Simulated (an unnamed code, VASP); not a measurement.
# LiCuAuO2: VASP beside the unnamed code

```
Au Cu O Li
1.0
     2.87250   -1.67769    0.00000
     2.87250    1.67769    0.00000
    -2.06460    0.00000    7.38347
Au Cu O Li
1 1 2 1
Direct
  0.98375 0.98375 0.94830
  0.53811 0.53811 0.63867
  0.87808 0.87808 0.65117
  0.08049 0.08049 0.22148
  0.42581 0.42581 0.24872
```

Change from the starting cell: volume scaled by 1.04.

Alike in both runs: task single point; functional PBE; k mesh 9 × 9 × 4; occupations fermi-dirac, width 0.05 eV; no spin polarisation.

|  | VASP | unnamed code |
| --- | --- | --- |
| version | VASP 6.6.1 | unnamed code |
| potentials or method | VASP PAW PBE potentials, release 64 (Au, Cu, O, Li_sv) | unnamed-code PAW |
| plane-wave cutoff (eV) | 520 | 420 |
| valence electrons in the cell | 37 | 53 |

The unnamed code gave:

| Quantity | Value |
| --- | --- |
| gap on the k mesh at the Fermi level (eV) | none |
| rms of the force components (eV/Å) | 0.210 |

Problem. Which values does VASP return?

Solution. gap on the k mesh at the Fermi level (eV): none; rms of the force components (eV/Å): 0.196.

Atom by atom the forces differ by 0.023 eV/Å (rms over components). A gap of «none» marks a metal or a gap that the smearing closes. The two sets of potentials don't hold the same shells in valence.

Caveats: an odd number of electrons without spin polarisation forces a metal; a magnetic or distorted state may lie lower; the run has no spin polarisation; semilocal functionals often make such compounds metallic where correlation or magnetic order opens a gap, which also shifts bond lengths. Spin-orbit coupling is left out, which matters for the levels of Au.

How long it took:

- unnamed code: 10 s of wall time on 2 threads of an Arm Neoverse V1, started by `dft run input.yaml --threads 2 --pin off --max-ram 5120MiB --backend cpu --events-out ev --progress --plain --runs-dir out`.

Each run was timed once on a host shared with other jobs, which can slow it. A run may also have computed things that aren't shown. The unnamed code was a development build. These times show the scale of the cost.
